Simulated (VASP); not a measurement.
# Cs2HfF6 (P-3m1) in VASP: settings compared

Aim: see how the results for Cs2HfF6 move with the level of theory and the settings. Levels: HSE06, r2SCAN. Tasks: single point.

Program: VASP 6.6.1. These are calculated values, not measurements. Logs are shortened: lines on timing, memory, paths and dates and some standing lists are left out, and cuts for length are marked.

### 1 The cell of the first run

The structure is trigonal, space group P-3m1 (No. 164). The conventional cell has a = 6.384 Å, b = 6.384 Å, c = 4.981 Å, α = 90.00°, β = 90.00°, γ = 120.00°. Cs (site symmetry 3m) has 12 F at 3.10 to 3.30 Å and 3 Hf at 3.98 Å and 3 Cs at 4.17 Å within 4.2 Å. Hf (site symmetry -3m) has 6 F at 2.01 Å within 2.7 Å. Within 2.9 Å of F (site symmetry m) lie 1 Hf at 2.01 Å and 4 F at 2.78 to 2.90 Å.

### 2 Single point, HSE06

POSCAR reads:

```
Cs2HfF6
1.0
    6.3843559600      0.0000000000      0.0000000000
   -3.1921779800      5.5290144500      0.0000000000
    0.0000000000      0.0000000000      4.9814685600
Cs Hf F
2 1 6
Direct
    0.3333333300      0.6666666700      0.6966350300
    0.6666666700      0.3333333300      0.3033649700
    0.0000000000      0.0000000000      0.0000000000
    0.1513458700      0.8486541300      0.2223016900
    0.1513458700      0.3026917300      0.2223016900
    0.6973082700      0.8486541300      0.2223016900
    0.8486541300      0.1513458700      0.7776983100
    0.3026917300      0.1513458700      0.7776983100
    0.8486541300      0.6973082700      0.7776983100
```

INCAR.step1 reads:

```
ALGO     = Normal         # electronic algorithm
EDIFF    = 1E-5           # SCF threshold, eV
ENCUT    = 520            # plane-wave cutoff, eV
GGA      = PE             # functional
ISIF     = 2              # what is computed and relaxed
ISMEAR   = -1             # smearing method
KPAR     = 4            
LASPH    = True           # aspherical terms in the spheres
LREAL    = False          # projectors in reciprocal space
LWAVE    = True           # write WAVECAR
NBANDS   = 45             # bands
NELM     = 100            # most SCF steps
PREC     = Accurate       # precision mode
SIGMA    = 0.02           # smearing width, eV
```

INCAR.step2 reads:

```
ALGO     = Normal         # electronic algorithm
EDIFF    = 1E-6           # SCF threshold, eV
ENCUT    = 520            # plane-wave cutoff, eV
GGA      = PE             # functional
HFSCREEN = 0.2079         # screening, 1/A
ISIF     = 2              # what is computed and relaxed
ISMEAR   = -1             # smearing method
ISTART   = 1            
KPAR     = 4            
LASPH    = True           # aspherical terms in the spheres
LCHARG   = True           # write CHGCAR
LHFCALC  = True           # exact exchange
LREAL    = False          # projectors in reciprocal space
LVHAR    = True         
LWAVE    = False          # write WAVECAR
NBANDS   = 45             # bands
NELM     = 100            # most SCF steps
PREC     = Accurate       # precision mode
PRECFOCK = Fast         
SIGMA    = 0.02           # smearing width, eV
```

KPOINTS reads:

```
k-points
0
Gamma
  6 6 2
```

Potentials or basis: VASP PAW PBE potentials, release 64 (Cs_sv, Hf_pv, F).

Command:

```console
$ cat potpaw_PBE.64/Cs_sv/POTCAR potpaw_PBE.64/Hf_pv/POTCAR potpaw_PBE.64/F/POTCAR > POTCAR
$ cp INCAR.step1 INCAR
$ mpirun -np 4 vasp_std > vasp.out
$ cp INCAR.step2 INCAR
$ mpirun -np 4 vasp_std > vasp.out
```

OUTCAR:

```text
EDIFF = 1E-6
   ENCUT = 520
   GGA = PE
   HFSCREEN = 0.2079
   ISIF = 2
   ISMEAR = -1
   ISTART = 1
   LASPH = True
   LHFCALC = True
   LREAL = False
   NELM = 100
   PREC = Accurate
   PRECFOCK = Fast

 ion  position               nearest neighbor table
   1  0.333  0.667  0.697-
   2  0.667  0.333  0.303-
   3  0.000  0.000  0.000-   6 2.01   8 2.01   5 2.01   9 2.01   4 2.01   7 2.01
   4  0.151  0.849  0.222-   3 2.01
   5  0.151  0.303  0.222-   3 2.01
   6  0.697  0.849  0.222-   3 2.01
   7  0.849  0.151  0.778-   3 2.01
   8  0.303  0.151  0.778-   3 2.01
   9  0.849  0.697  0.778-   3 2.01

  LATTYP: Found a hexagonal cell.
 ALAT       =     6.3843559600
 C/A-ratio  =     0.7802617196

  Lattice vectors:

 A1 = (   6.3843559600,   0.0000000000,   0.0000000000)
 A2 = (  -3.1921779800,   5.5290144500,   0.0000000000)
 A3 = (   0.0000000000,   0.0000000000,   4.9814685600)

Analysis of symmetry for initial positions (statically):
=====================================================================
 Subroutine PRICEL returns:
 Original cell was already a primitive cell.

 Routine SETGRP: Setting up the symmetry group for a
 hexagonal supercell.

 Subroutine GETGRP returns: Found 12 space group operations
 (whereof 12 operations were pure point group operations)
 out of a pool of 24 trial point group operations.

The static configuration has the point symmetry D_3d.

Analysis of symmetry for dynamics (positions and initial velocities):
=====================================================================
 Subroutine PRICEL returns:
 Original cell was already a primitive cell.

 Routine SETGRP: Setting up the symmetry group for a
 hexagonal supercell.

 Subroutine GETGRP returns: Found 12 space group operations
 (whereof 12 operations were pure point group operations)
 out of a pool of 24 trial point group operations.

The dynamic configuration has the point symmetry D_3d.

 Subroutine INISYM returns: Found 12 space group operations
 (whereof 12 operations are pure point group operations),
 and found     1 'primitive' translations

----------------------------------------------------------------------------------------

                                     Primitive cell

  volume of cell :     175.8418

  direct lattice vectors                    reciprocal lattice vectors
     6.384355960  0.000000000  0.000000000     0.156632870  0.090432030  0.000000000
    -3.192177980  5.529014450  0.000000000     0.000000000  0.180864060  0.000000000
     0.000000000  0.000000000  4.981468560     0.000000000  0.000000000  0.200744015

  length of vectors
     6.384355960  6.384355962  4.981468560     0.180864060  0.180864060  0.200744015

  position of ions in fractional coordinates (direct lattice)
     0.333333330  0.666666670  0.696635030
     0.666666670  0.333333330  0.303364970
     0.000000000  0.000000000  0.000000000
     0.151345870  0.848654130  0.222301690
     0.151345870  0.302691730  0.222301690
     0.697308270  0.848654130  0.222301690
     0.848654130  0.151345870  0.777698310
     0.302691730  0.151345870  0.777698310
     0.848654130  0.697308270  0.777698310

  ion indices of the primitive-cell ions
   primitive index   ion index
                 1           1
                 2           2
                 3           3
                 4           4
                 5           5
                 6           6
                 7           7
                 8           8
                 9           9

----------------------------------------------------------------------------------------

 KPOINTS: k-points

Automatic generation of k-mesh.
 Grid dimensions read from file:
 generate k-points for:    6    6    2

 Generating k-lattice:

  Cartesian coordinates                     Fractional coordinates (reciprocal lattice)
     0.026105478  0.015072005  0.000000000     0.166666667  0.000000000  0.000000000
     0.000000000  0.030144010  0.000000000     0.000000000  0.166666667  0.000000000
     0.000000000  0.000000000  0.100372008     0.000000000  0.000000000  0.500000000

  Length of vectors
     0.030144010  0.030144010  0.100372008

  Shift w.r.t. Gamma in fractional coordinates (k-lattice)
     0.000000000  0.000000000  0.000000000

 Subroutine IBZKPT returns following result:
 ===========================================

 Found     14 irreducible k-points:

 Following reciprocal coordinates:
            Coordinates               Weight
  0.000000  0.000000  0.000000      1.000000
  0.166667  0.000000  0.000000      6.000000
  0.333333  0.000000  0.000000      6.000000
  0.500000  0.000000  0.000000      3.000000
  0.166667  0.166667  0.000000      6.000000
  0.333333  0.166667  0.000000     12.000000
  0.333333  0.333333  0.000000      2.000000
  0.000000  0.000000  0.500000      1.000000
  0.166667  0.000000  0.500000      6.000000
  0.333333  0.000000  0.500000      6.000000
  0.500000  0.000000  0.500000      3.000000
  0.166667  0.166667  0.500000      6.000000
  0.333333  0.166667  0.500000     12.000000
  0.333333  0.333333  0.500000      2.000000
   k-points           NKPTS =     14   k-points in BZ     NKDIM =     72   number of bands    NBANDS=     45
   number of dos      NEDOS =    301   number of ions     NIONS =      9
   total plane-waves  NPLWV =  92160
   dimension x,y,z NGX =    48 NGY =   48 NGZ =   40
   dimension x,y,z NGXF=    96 NGYF=   96 NGZF=   80
   ions per type =               2   1   6
   NGX,Y,Z   is equivalent  to a cutoff of  12.50, 12.50, 13.35 a.u.
   NGXF,Y,Z  is equivalent  to a cutoff of  25.00, 25.00, 26.70 a.u.
 SYSTEM =  unknown system
   PREC   = accura    normal or accurate (medium, high low for compatibility)
   ISTART =      1    job   : 0-new  1-cont  2-samecut
   ICHARG =      0    charge: 1-file 2-atom 10-const
   ISPIN  =      1    spin polarized calculation?
   LNONCOLLINEAR =      F non collinear calculations
   LSORBIT =      F    spin-orbit coupling
   LASPH  =      T    aspherical Exc in radial PAW
   ENCUT  =  520.0 eV  38.22 Ry    6.18 a.u.  11.87 11.87  9.26*2*pi/ulx,y,z
   NELM   =    100;   NELMIN=  2; NELMDL=  0     # of ELM steps
   EDIFF  = 0.1E-05   stopping-criterion for ELM
   LREAL  =      F    real-space projection
   EDIFFG = 0.1E-04   stopping-criterion for IOM
   NSW    =      0    number of steps for IOM
   IBRION =     -1    ionic relax: 0-MD 1-quasi-New 2-CG
   NFREE  =      0    steps in history (QN), initial steepest desc. (CG)
   ISIF   =      2    stress and relaxation
   ISYM   =      3    0-nonsym 1-usesym 2-fastsym
   POTIM  = 0.5000    time-step for ionic-motion
   TEBEG  =    0.0;   TEEND  =   0.0 temperature during run
   PSTRESS=    0.0 pullay stress
   NELECT =      70.0000    total number of electrons
   NUPDOWN=      -1.0000    fix difference up-down
   EMIN   =  10.00;   EMAX   =-10.00  energy-range for DOS
   EFERMI =   0.00;   METHOD = LEGACY
   ISMEAR =    -1;   SIGMA  =   0.02  broadening in eV -4-tet -1-fermi 0-gaus
   EFERMI_NEDOS =   21; number of points for ismear=-14 and -15
   IALGO  =     38    algorithm
   IMIX   =      1    mixing-type and parameters
     AMIX     =   0.40;   BMIX     =  1.00
     AMIX_MAG =   1.60;   BMIX_MAG =  1.00
  volume/ion in A,a.u.               =      19.54       131.85
  Fermi-wavevector in a.u.,A,eV,Ry     =   1.204297  2.275790 19.732940  1.450330
  Thomas-Fermi vector in A             =   2.340026
   LORBIT       =      0    0 simple, 1 ext, 2 COOP (PROOUT), +10 PAW based schemes
   GGA     = PE    functional components
   LHFCALC =     T    Hartree Fock is set to
   PRECFOCK=fast      Normal, Fast or Accurate (Low or Medium for compatibility)
   ENCUT4O =  -1.0   cutoff for four orbital integrals eV
   NKREDX  =     1    reduce k-point grid by
   NKREDY  =     1    reduce k-point grid by
   NKREDZ  =     1    reduce k-point grid by
   AEXX    =    0.2500 exact exchange contribution
   HFSCREEN=    0.2079 screening length (either q_TF or 0.3 A-1)
   HFSCREENC=   0.2079 screening length for correlation (either q_TF or 0.3 A-1)
   ENCUTFOCK=  -1.0 apply spherical cutoff to Coloumb kernel
   IVDW    =     0    specifies the selected vdW correction
   LEPSILON=     F    determine dielectric tensor
   LRPA    =     F    only Hartree local field effects (RPA)
 non-spin polarized calculation
  energy-cutoff  :      520.00
  volume of cell :      175.84
 maximum number of plane-waves:      4782
 NGX is ok and might be reduce to    48
  NGX = 28; NGY = 28; NGZ = 20

 number of electron      69.9999996 magnetization

 Free energy of the ion-electron system (eV)
  ---------------------------------------------------
  ext. energy  EPLUGINS =         0.00000000
  ---------------------------------------------------
  free energy    TOTEN  =       -65.20096145 eV

  energy without entropy =      -65.20096145  energy(sigma->0) =      -65.20096145

 E-fermi :  -3.7608     XC(G=0):  -7.2763

 val. band max:       -4.2614606265   @ k =   0.1667   0.0000   0.0000
 cond. band min:       5.2974178201   @ k =   0.0000   0.0000   0.0000
 fundamental gap:      9.5588784467
 Fermi energy:        -3.7608264425

 k-point     1 :       0.0000    0.0000    0.0000
  band No.  band energies     occupation
      1     -33.1172      2.00000
      2     -33.1172      2.00000
      3     -33.0717      2.00000
      4     -25.5930      2.00000
      5     -25.3260      2.00000
      6     -25.3260      2.00000
[... 37 lines left out ...]
     44       8.3089      0.00000
     45       8.5348      0.00000

 k-point     2 :       0.1667    0.0000    0.0000
  band No.  band energies     occupation
      1     -33.1173      2.00000
      2     -33.1172      2.00000
      3     -33.0716      2.00000
      4     -25.5825      2.00000
      5     -25.3309      2.00000
      6     -25.3255      2.00000
[... 568 lines left out ...]
 k-point    14 :       0.3333    0.3333    0.5000
  band No.  band energies     occupation
      1     -33.1164      2.00000
      2     -33.1164      2.00000
      3     -33.0756      2.00000
      4     -25.4796      2.00000
      5     -25.3678      2.00000
      6     -25.3678      2.00000
[... 37 lines left out ...]
     44       8.6985      0.00000
     45       8.6985      0.00000

------------------------ aborting loop because EDIFF is reached ----------------------------------------

  FORCE on cell =-STRESS in cart. coord.  units (eV):
  Direction    XX          YY          ZZ          XY          YZ          ZX
  --------------------------------------------------------------------------------------
  -------------------------------------------------------------------------------------
  Total       -0.3060053     -0.3060053     -0.2977280      0.0000000     -0.0000000      0.0000000
  in kB       -2.7881577     -2.7881577     -2.7127395      0.0000000     -0.0000000      0.0000000
  external PRESSURE =      -2.7630183 kB  Pullay stress =       0.0000000 kB

 VOLUME and BASIS-vectors are now :
 -----------------------------------------------------------------------------
  energy-cutoff  :      520.00
  volume of cell :      175.84
      direct lattice vectors                 reciprocal lattice vectors
     6.384355960  0.000000000  0.000000000     0.156632870  0.090432030  0.000000000
    -3.192177980  5.529014450  0.000000000     0.000000000  0.180864060  0.000000000
     0.000000000  0.000000000  4.981468560     0.000000000  0.000000000  0.200744015

 POSITION                                       TOTAL-FORCE (eV/Angst)
 -----------------------------------------------------------------------------------
     -0.00000      3.68601      3.47027        -0.000000     -0.000000     -0.017141
      3.19218      1.84300      1.51120        -0.000000     -0.000000      0.017141
      0.00000      0.00000      0.00000        -0.000000     -0.000000     -0.000000
     -1.74281      4.69222      1.10739        -0.221216      0.127719     -0.184931
      0.00000      1.67359      1.10739        -0.000000     -0.255439     -0.184931
      1.74281      4.69222      1.10739         0.221216      0.127719     -0.184931
      4.93499      0.83679      3.87408         0.221216     -0.127719      0.184931
      1.44937      0.83679      3.87408        -0.221216     -0.127719      0.184931
      3.19218      3.85543      3.87408         0.000000      0.255439      0.184931
 -----------------------------------------------------------------------------------
    total drift:                                0.000000      0.000000     -0.000000

  FREE ENERGIE OF THE ION-ELECTRON SYSTEM (eV)
  ---------------------------------------------------
  free  energy   TOTEN  =       -65.2009614539 eV

  energy  without entropy=      -65.2009614539  energy(sigma->0) =      -65.20096145
```

It took 30 min on 4 MPI ranks of Intel Xeon 6975P-C (Granite Rapids), shared host; peak memory 0.51 GiB.

What came out:

* Free energy: -65.2010 eV
* Pressure: -0.3 GPa
* Largest force: 0.315 eV/Å
* Band gap on the k mesh: 9.56 eV (least direct gap 9.57 eV)

Forces in eV/Å, atoms in the order of the input:
```
Cs   0.000  0.000 -0.017
Cs   0.000  0.000  0.017
Hf   0.000  0.000  0.000
F   -0.221  0.128 -0.185
F    0.000 -0.255 -0.185
F    0.221  0.128 -0.185
F    0.221 -0.128  0.185
F   -0.221 -0.128  0.185
F    0.000  0.255  0.185
```

Levels at points of the mesh, in eV from the valence-band top:
```tsv
k point	band 33	band 34	band 35	band 36	band 37	band 38
(0.00, 0.00, 0.00)	-0.02	-0.01	-0.01	9.56	9.89	9.89
(0.50, 0.00, 0.00)	-0.11	-0.11	-0.08	9.98	10.14	10.18
(0.00, 0.00, 0.50)	-0.16	-0.05	-0.05	10.09	10.09	10.16
(0.50, 0.00, 0.50)	-0.19	-0.14	-0.04	10.08	10.09	10.23
```

Caveat: the k points lie up to 0.63 Å⁻¹ apart; the PAW data sets were made with another functional, which shifts forces and pressure a little; spin-orbit coupling is left out, which moves the levels of the heavy elements. A k mesh can miss the band edges.

### 3 Single point, r2SCAN

This run uses another cell than the first one, of 20.71 Å³/atom.

POSCAR reads:

```
Cs2HfF6
1.0
    6.5095711960      0.0000000000      0.0000000000
   -3.2547855980      5.6374540235      0.0000000000
    0.0000000000      0.0000000000      5.0791692200
Cs Hf F
2 1 6
Direct
    0.3333333333      0.6666666667      0.6937069667
    0.6666666667      0.3333333333      0.3062930333
    0.0000000000      0.0000000000      0.0000000000
    0.1487338255      0.8512661745      0.2184230462
    0.1487338255      0.2974676511      0.2184230462
    0.7025323489      0.8512661745      0.2184230462
    0.8512661745      0.1487338255      0.7815769538
    0.2974676511      0.1487338255      0.7815769538
    0.8512661745      0.7025323489      0.7815769538
```

INCAR.step1 reads:

```
SYSTEM = Cs2HfF6
PREC = Accurate
ENCUT = 520
ISMEAR = -1
SIGMA = 0.02
LREAL = .False.
LASPH = .True.
NELM = 80
NBANDS = 45
GGA = PE
ALGO = Normal
EDIFF = 1E-4
LWAVE = .True.
LCHARG = .False.
```

INCAR.step2 reads:

```
SYSTEM = Cs2HfF6
PREC = Accurate
ENCUT = 520
EDIFF = 1E-6
ISMEAR = -1
SIGMA = 0.02
LREAL = .False.
LASPH = .True.
NELM = 80
ALGO = Normal
ISIF = 2
LWAVE = .False.
LCHARG = .True.
METAGGA = R2SCAN
LMIXTAU = .True.
LELF = .True.
LVHAR = .True.
NBANDS = 45
ISTART = 1
```

KPOINTS reads:

```
Automatic mesh
0
Gamma
  6 6 6
  0 0 0
```

Potentials or basis: VASP PAW PBE potentials, release 64 (Cs_sv, Hf_pv, F).

Command:

```console
$ cat potpaw_PBE.64/Cs_sv/POTCAR potpaw_PBE.64/Hf_pv/POTCAR potpaw_PBE.64/F/POTCAR > POTCAR
$ cp INCAR.step1 INCAR
$ mpirun -np 1 vasp_std > vasp.out
$ cp INCAR.step2 INCAR
$ mpirun -np 1 vasp_std > vasp.out
```

Run time: 38 min. Hardware: 1 thread of Oxide Virtual Turin-like, shared host; peak memory 0.45 GiB.

Results (log left out):

```yaml
Free_energy: -147.4657 eV
Pressure: -2.2 GPa
Largest_force: 0.225 eV/Å
Band_gap_on_the_k_mesh: 8.04 eV (least direct gap 8.04 eV)
```

Forces on the atoms (eV/Å):
```
Cs   0.000  0.000 -0.001
Cs   0.000  0.000  0.001
Hf   0.000  0.000  0.000
F   -0.164  0.095 -0.122
F    0.000 -0.189 -0.122
F    0.164  0.095 -0.122
F    0.164 -0.095  0.122
F   -0.164 -0.095  0.122
F    0.000  0.189  0.122
```

Stress tensor (GPa, compression positive):
```
-2.32  0.00  0.00
 0.00 -2.32  0.00
 0.00  0.00 -1.95
```

Levels at points of the mesh, in eV from the valence-band top:
```tsv
k point	band 33	band 34	band 35	band 36	band 37	band 38
(0.00, 0.00, 0.00)	-0.03	-0.01	-0.01	8.04	8.42	8.42
(0.50, 0.00, 0.00)	-0.09	-0.09	-0.04	8.46	8.61	8.65
(0.00, 0.00, 0.50)	-0.12	-0.02	-0.02	8.57	8.57	8.61
(0.50, 0.00, 0.50)	-0.17	-0.09	-0.02	8.55	8.58	8.67
```

Caveat: the PAW data sets were made with another functional, which shifts forces and pressure a little; spin-orbit coupling is left out, which moves the levels of the heavy elements. r2SCAN opens gaps a little over a GGA but as a rule still falls short of measured ones.
